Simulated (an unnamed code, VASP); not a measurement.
# NaTiS2 in two plane-wave programs

Aim: how closely do two programs agree when they are given the same cell, functional and k mesh? The cell is taken from a series of runs on this material, whose earlier steps may have relaxed, scaled, displaced or heated it; both programs get it as it stands.

Program: the unnamed code. Level of theory: plane waves, with VASP 6.6.1 beside it; single point at PBEsol, spin-orbit coupling. Results are calculated unless marked as measured.

## (1) The starting structure

Symmetry: R-3m, No. 166, trigonal system. The conventional cell has a = 3.469 Å, b = 3.469 Å, c = 20.580 Å, α = 90.00°, β = 90.00°, γ = 120.00°. Na has 6 S at 2.98 Å nearest. Nearest to Ti lie 6 S at 2.35 Å. Nearest to S lie 3 Ti at 2.35 Å and 3 Na at 2.98 Å. Farther neighbours and most contacts between anions are not listed.

## (2) the unnamed code: single point, PBEsol, spin-orbit coupling

Unnamed-code runs on norm-conserving files of PseudoDojo.

A single point gives forces, pressure and levels at one fixed geometry, so differences don't come from the geometry; what else differs is listed under the comparison.

input.yaml

```yaml
crystal:
  lattice:
    - [1.7345, 1.0014140419, 6.86]
    - [-1.7345, 1.0014140419, 6.86]
    - [0.0, -2.0028280838, 6.86]
  atoms:
    - { symbol: Na, position: [0.5, 0.5, 0.5] }
    - { symbol: Ti, position: [0.0, 0.0, 0.0], spin: 1.0, spin_axis: [0.0, 0.0, 1.0] }
    - { symbol: S, position: [0.274, 0.274, 0.274] }
    - { symbol: S, position: [0.726, 0.726, 0.726] }
kpoints:
  mp_grid: { grid: [6, 6, 6] }
  band_path:
    path:
      - [0.0, 0.0, 0.0]
      - [0.5, 0.5, 0.5]
      - [0.8191268082, 0.1808731918, 0.5]
      - [0.5, -0.1808731918, 0.1808731918]
      - [0.5, 0.0, 0.0]
      - [0.0, 0.0, 0.0]
    npoints: 15
scf:
  occupations: { method: fermi_dirac, width: 0.05 }
  n_extra_bands: 13
  max_iter: 120
hamiltonian:
  xc: pbesol
  pseudopotentials: { kind: nc_fr }
magnetization:
  noncollinear: true
  spin_orbit: true
basis:
  ecutwfc: 840.0
output:
  write_bands: true
  eigenvalues: true
checkpoint:
  write: ck
```

Started as:

```sh
$ dft run input.yaml --threads 4 --pin off --max-ram 9216MiB --backend cpu --events-out ev --progress --plain --runs-dir out
```

Numbers of over 12 decimals in the logs are rounded to 6 here.

The program printed:

```text
Warning: basis.ecutwfc = 840 eV is below the records' recommended 1197.300995 eV, and the density's cutoff is lower with it unless basis.ecutrho_ratio is high enough to keep the records' density cutoff: compare with a run at a higher cutoff
basis.fft_grid_basis auto: the FFT boxes are laid along the combinations [[1, 0, -1], [0, 1, -1], [0, 0, 1]] of the cell's own vectors, 3.469, 3.469 and 7.146 Å long. The dense box has 36×36×72 points. Along the cell's own vectors, as sized, it would have 72×72×72, 4.00 times as many. Of the 6 symmetry operations that the crystal satisfies within crystal.symmetry.tolerance (time reversal apart; of a slab, those that  [...]
scf.n_extra_bands = 13 over 33 filled bands (N_el = 33.0): the run solves 46 bands
Engine: dft, x86_64-unknown-linux-gnu
Pseudopotentials: kind: nc_fr
Pseudopotential: Na, nc_fr, valence charge 9, recommended cutoff 1197.300995 eV (normal), Na.nc_fr.paw (PseudoDojo's, or run here from an input of PseudoDojo's: the run reads no file of this project's for it)
Pseudopotential: Ti, nc_fr, valence charge 12, recommended cutoff 1142.878222 eV (normal), Ti.nc_fr.paw (PseudoDojo's, or run here from an input of PseudoDojo's: the run reads no file of this project's for it)
Pseudopotential: S, nc_fr, valence charge 6, recommended cutoff 707.496042 eV (normal), S.nc_fr.paw (PseudoDojo's, or run here from an input of PseudoDojo's: the run reads no file of this project's for it)
Functional definition: PBEsol
  exchange = pbesol_x
  correlation = pbesol_c
Crystal: 4 atoms, lattice volume = 71.493 Å³
Basis set: ecut = 840 eV, 3975 PW (Γ), FFT grids on a1−a3, a2−a3, a3
Bands: 46, of which v1, the nominal top of the filled ones, is band 33 counted from 1 (32 counted from 0)
Symmetry: 6 space group operations + 6 with time reversal
Magnetic group: BNS 166.101 (UNI 1331), of the structure as read, at distance tolerance 4.2e-5 Å
k-points: 32 of 216 (time reversal used)
Projection manifold: j_resolved (fully-relativistic pseudo-atomic orbitals)
Non-local potential: Na, projectors of the file, l = 0: 2, l = 1: 4
Non-local potential: Ti, projectors of the file, l = 0: 2, l = 1: 4, l = 2: 4
Non-local potential: S, projectors of the file, l = 0: 2, l = 1: 4, l = 2: 4
Initial density: superposition of atomic densities (chi_scale 0.1, normalization cell, long waves kept (reshape's long-wave potential 0.30 eV rms))
Starting moments: Σ|m| = 1 μB on 1 of 4 sites
Initial wavefunctions: pseudopotential atomic-orbital guess
Functional: x = pbesol(κ = 0.804, μ = 0.123457), c = pbesol(β = 0.046)
SCF iter   1: F=—  HF=-3460.049160 eV  |F-HF|=—  |Δ(HF+E_count)|=         —  Δρ=5.56e-2  dr2=2.03e0  dr2_m=2.34e-1  ethr=3.10e-3  |M|=6.53e-1 ∫|m|=6.94e-1 μB  |m|>n=0.0e0 m-floor=0.0e0 τ_xc=0.0e0 mc-row=0.0e0  β_m=0.30  ⟨swp⟩=8.7  Hψ=7947  notcnv=0  defer=19
preconditioner: auto → Kerker (q_TF=auto, 2.398 Å⁻¹)  [metal: Δε(μ)=0.018 eV  Ē_g=8.730 eV  σ=0.050 eV  W_gap=0.09  n_scr=16 (ndim 8)  ℏωp=18.1 eV  f_vac=0.000  D(μ)=2.79/eV (n_scr^D=28)]
spin=Noncollinear: Kerker preconditioning applied to the charge; magnetization (m_x, m_y, m_z) channels mix plain (no charge-response kernel on spin).
SCF iter   2: F=—  HF=-3459.739468 eV  |F-HF|=—  |Δ(HF+E_count)|=   3.10e-1  Δρ=3.71e-2  dr2=1.03e0  dr2_m=1.16e-1  ethr=3.10e-3  |M|=6.45e-1 ∫|m|=6.89e-1 μB  |m|>n=0.0e0 m-floor=0.0e0 τ_xc=3.5e-5 mc-row=0.0e0  β_m=0.30  ⟨swp⟩=1.8  Hψ=1786  notcnv=0  defer=55
SCF iter   3: F=—  HF=-3459.437429 eV  |F-HF|=—  |Δ(HF+E_count)|=   3.02e-1  Δρ=1.82e-2  dr2=1.65e-1  dr2_m=5.43e-2  ethr=3.10e-3  |M|=6.47e-1 ∫|m|=6.97e-1 μB  |m|>n=0.0e0 m-floor=0.0e0 τ_xc=6.2e-5 mc-row=0.0e0  β_m=0.30  ⟨swp⟩=3.0  Hψ=2869  notcnv=0  defer=55
SCF iter   4: F=—  HF=-3459.410308 eV  |F-HF|=—  |Δ(HF+E_count)|=   2.71e-2  Δρ=1.45e-2  dr2=6.63e-2  dr2_m=3.44e-2  ethr=5.00e-4  |M|=6.24e-1 ∫|m|=6.70e-1 μB  |m|>n=0.0e0 m-floor=0.0e0 τ_xc=8.4e-5 mc-row=0.0e0  β_m=0.30  ⟨swp⟩=2.9  Hψ=1911  notcnv=0  defer=82
SCF iter   5: F=—  HF=-3459.401198 eV  |F-HF|=—  |Δ(HF+E_count)|=   9.11e-3  Δρ=1.07e-2  dr2=1.23e-2  dr2_m=1.88e-2  ethr=2.01e-4  |M|=6.16e-1 ∫|m|=6.61e-1 μB  |m|>n=0.0e0 m-floor=0.0e0 τ_xc=9.7e-5 mc-row=0.0e0  β_m=0.30  ⟨swp⟩=3.0  Hψ=2093  notcnv=0  defer=77
SCF iter   6: F=—  HF=-3459.402103 eV  |F-HF|=—  |Δ(HF+E_count)|=   9.05e-4  Δρ=8.23e-3  dr2=2.18e-3  dr2_m=1.11e-2  ethr=3.72e-5  |M|=6.07e-1 ∫|m|=6.51e-1 μB  |m|>n=0.0e0 m-floor=0.0e0 τ_xc=1.1e-4 mc-row=0.0e0  β_m=0.30  ⟨swp⟩=2.0  Hψ=2440  notcnv=0  defer=77
SCF iter   7: F=—  HF=-3459.404083 eV  |F-HF|=—  |Δ(HF+E_count)|=   1.98e-3  Δρ=6.37e-3  dr2=2.91e-4  dr2_m=6.65e-3  ethr=6.61e-6  |M|=5.98e-1 ∫|m|=6.40e-1 μB  |m|>n=0.0e0 m-floor=0.0e0 τ_xc=1.2e-4 mc-row=0.0e0  β_m=0.30  ⟨swp⟩=2.3  Hψ=2410  notcnv=0  defer=77
SCF iter   8: F=—  HF=-3459.405007 eV  |F-HF|=—  |Δ(HF+E_count)|=   9.24e-4  Δρ=4.97e-3  dr2=9.50e-5  dr2_m=4.05e-3  ethr=8.82e-7  |M|=5.91e-1 ∫|m|=6.31e-1 μB  |m|>n=0.0e0 m-floor=0.0e0 τ_xc=1.2e-4 mc-row=0.0e0  β_m=0.30  ⟨swp⟩=2.5  Hψ=2623  notcnv=0  defer=77
Mixer restart at iter 8: flushing history
spin-set hold released at iteration 8 (site moments contracting): the magnetisation degrees of freedom join the quasi-Newton model from the next iteration; the mixer history was flushed
SCF iter   9: F=—  HF=-3459.405600 eV  |F-HF|=—  |Δ(HF+E_count)|=   5.93e-4  Δρ=3.91e-3  dr2=8.18e-5  dr2_m=2.50e-3  ethr=2.88e-7  |M|=5.84e-1 ∫|m|=6.24e-1 μB  |m|>n=0.0e0 m-floor=0.0e0 τ_xc=1.3e-4 mc-row=0.0e0  β_m=0.60  ⟨swp⟩=2.2  Hψ=2355  notcnv=0  defer=77
SCF iter  10: F=—  HF=-3459.406648 eV  |F-HF|=—  |Δ(HF+E_count)|=   1.05e-3  Δρ=8.61e-4  dr2=2.63e-5  dr2_m=1.21e-4  ethr=2.48e-7  |M|=5.54e-1 ∫|m|=5.88e-1 μB  |m|>n=0.0e0 m-floor=0.0e0 τ_xc=1.4e-4 mc-row=0.0e0  β_m=0.82  ⟨swp⟩=3.0  Hψ=2791  notcnv=0  defer=77
SCF iter  11: F=—  HF=-3459.406827 eV  |F-HF|=—  |Δ(HF+E_count)|=   1.79e-4  Δρ=5.21e-4  dr2=3.32e-5  dr2_m=4.44e-5  ethr=7.98e-8  |M|=5.33e-1 ∫|m|=5.64e-1 μB  |m|>n=0.0e0 m-floor=0.0e0 τ_xc=1.4e-4 mc-row=0.0e0  β_m=0.91  ⟨swp⟩=3.0  Hψ=2719  notcnv=0  defer=77
SCF iter  12: F=—  HF=-3459.406942 eV  |F-HF|=—  |Δ(HF+E_count)|=   1.14e-4  Δρ=2.36e-4  dr2=4.88e-5  dr2_m=6.79e-6  ethr=7.98e-8  |M|=5.09e-1 ∫|m|=5.37e-1 μB  |m|>n=0.0e0 m-floor=0.0e0 τ_xc=1.4e-4 mc-row=0.0e0  β_m=0.79  ⟨swp⟩=3.0  Hψ=2887  notcnv=0  defer=77
SCF iter  13: F=—  HF=-3459.406961 eV  |F-HF|=—  |Δ(HF+E_count)|=   1.98e-5  Δρ=1.13e-4  dr2=4.84e-6  dr2_m=2.09e-6  ethr=7.98e-8  |M|=4.94e-1 ∫|m|=5.20e-1 μB  |m|>n=0.0e0 m-floor=0.0e0 τ_xc=1.4e-4 mc-row=0.0e0  β_m=0.90  ⟨swp⟩=2.8  Hψ=2532  notcnv=0  defer=77
SCF iter  14: F=—  HF=-3459.406968 eV  |F-HF|=—  |Δ(HF+E_count)|=   6.91e-6  Δρ=2.74e-5  dr2=2.69e-6  dr2_m=3.17e-8  ethr=1.47e-8  |M|=4.81e-1 ∫|m|=5.06e-1 μB  |m|>n=0.0e0 m-floor=0.0e0 τ_xc=1.3e-4 mc-row=0.0e0  β_m=0.95  ⟨swp⟩=3.0  Hψ=2724  notcnv=0  defer=77
SCF iter  15: F=—  HF=-3459.406968 eV  |F-HF|=—  |Δ(HF+E_count)|=   5.49e-7  Δρ=1.12e-5  dr2=2.68e-7  dr2_m=2.06e-8  ethr=8.16e-9  |M|=4.83e-1 ∫|m|=5.08e-1 μB  |m|>n=0.0e0 m-floor=0.0e0 τ_xc=1.3e-4 mc-row=0.0e0  β_m=0.97  ⟨swp⟩=2.0  Hψ=1725  notcnv=0  defer=77
SCF iter  16: F=—  HF=-3459.406968 eV  |F-HF|=—  |Δ(HF+E_count)|=   1.74e-9  Δρ=6.18e-6  dr2=6.84e-9  dr2_m=6.26e-9  ethr=3.03e-10  |M|=4.82e-1 ∫|m|=5.07e-1 μB  |m|>n=0.0e0 m-floor=0.0e0 τ_xc=1.3e-4 mc-row=0.0e0  β_m=0.99  ⟨swp⟩=12.1  Hψ=5853  notcnv=0
SCF iter  17: F=—  HF=-3459.406968 eV  |F-HF|=—  |Δ(HF+E_count)|=   2.40e-8  Δρ=1.83e-6  dr2=4.68e-10  dr2_m=5.52e-10  ethr=2.07e-11  |M|=4.82e-1 ∫|m|=5.06e-1 μB  |m|>n=0.0e0 m-floor=0.0e0 τ_xc=1.3e-4 mc-row=0.0e0  β_m=0.99  ⟨swp⟩=3.9  Hψ=4008  notcnv=0
SCF iter  18: F=-3459.406968 eV  HF=-3459.406968 eV  |F-HF|=2.77e-11  |Δ(HF+E_count)|=   2.16e-9  Δρ=2.97e-7  dr2=2.90e-11  dr2_m=1.46e-11  ethr=1.42e-12  |M|=4.81e-1 ∫|m|=5.06e-1 μB  |m|>n=0.0e0 m-floor=0.0e0 τ_xc=1.3e-4 mc-row=0.0e0  ⟨swp⟩=4.4  Hψ=4356  notcnv=0
SCF 1 converged in 18 iterations: F = -3459.406968 eV  dr2 = 2.90e-11
NSCF: frozen V_eff on 76 k-points
SCF converged after 18 iterations
Magnetization: |M| = 0.4813 μB,  M = (+0.0000, +0.0000, +0.4813) μB
Absolute magnetization: 0.5062 μB (∫|m|)
  site 0: m = (+0.0000, +0.0000, +0.0052) μB, |m| = 0.0052 μB  (R = 1.23 Å)
  site 1: m = (-0.0000, +0.0000, +0.3122) μB, |m| = 0.3122 μB  (R = 0.97 Å)
  site 2: m = (+0.0000, +0.0000, +0.0033) μB, |m| = 0.0033 μB  (R = 0.97 Å)
  site 3: m = (-0.0000, +0.0000, +0.0033) μB, |m| = 0.0033 μB  (R = 0.97 Å)
Free energy (F): -3459.406968 eV
Harris-Foulkes:  -3459.406968 eV  (|F-HF|=2.77e-11)
Internal energy: -3459.383574 eV  (E = F + TS)
E sigma→0 (E₀):  -3459.395271 eV
Entropy (-TS):   -0.023393 eV (-5.848 meV/atom)
Fermi energy:    9.020055 eV
--- Per-component energies (eV) ---
  E_band       = -383.279012
  E_kinetic    = 1610.396280
  E_local      = -3146.939812  (includes V_loc(G=0)·N_el)
  E_nonlocal   = -304.504871
  E_hartree    = 1066.393460
  E_xc         = -595.196384
  E_vxc        = -675.017700  (∫ρ·V_xc dr)
  E_ewald      = -2089.532248
  E_smearing   = -0.023393  (= −TS)
  E_closure    = -0.000000  (closes the sum)
  Σ components = -3459.406968   (vs F -3459.406968, Δ=0.00e0)
--- Band table (eV; the first three rows and the last of 32) ---
  k-point 0: bands = [... 29 lower, 7.6068, 7.6667, 7.6829, 8.7037, 8.7077, 8.9616, 9.0730, 9.0750, ... 9 higher]
  k-point 1: bands = [... 29 lower, 6.8721, 7.0100, 7.0334, 8.8331, 9.1704, 9.3899, 9.4921, 9.6693, ... 9 higher]
  k-point 2: bands = [... 29 lower, 6.1266, 6.3775, 6.4227, 8.6217, 8.9465, 9.8411, 10.1247, 10.1834, ... 9 higher]
  k-point 31: bands = [... 29 lower, 7.5788, 7.6395, 7.6560, 8.7099, 8.7138, 9.0775, 9.0816, 9.9174, ... 9 higher]
```

The job ended after 61 s (4 threads of Intel Xeon at 2.70GHz, shared host; peak memory 1.1 GiB).

Reading the cycles: dr2 is the Hartree energy of the density residual (eV), the measure of convergence; HF is the Harris–Foulkes estimate of the energy, which meets the free energy F at convergence.

(Continued in part 2 of 2.)

[Lines on the potential files, build, host, timing and source positions are cut from VASP's logs without a mark.]

[Logs are printed without paths, hosts, clocks, repeated set-up lines and the standing remarks that a program may print on its own settings, such as how far it seeks lower states.]

[Hosts, paths, dates, database ids (printed as entryN), source tags and the programs' standing remarks are cut or masked in the printed files.]
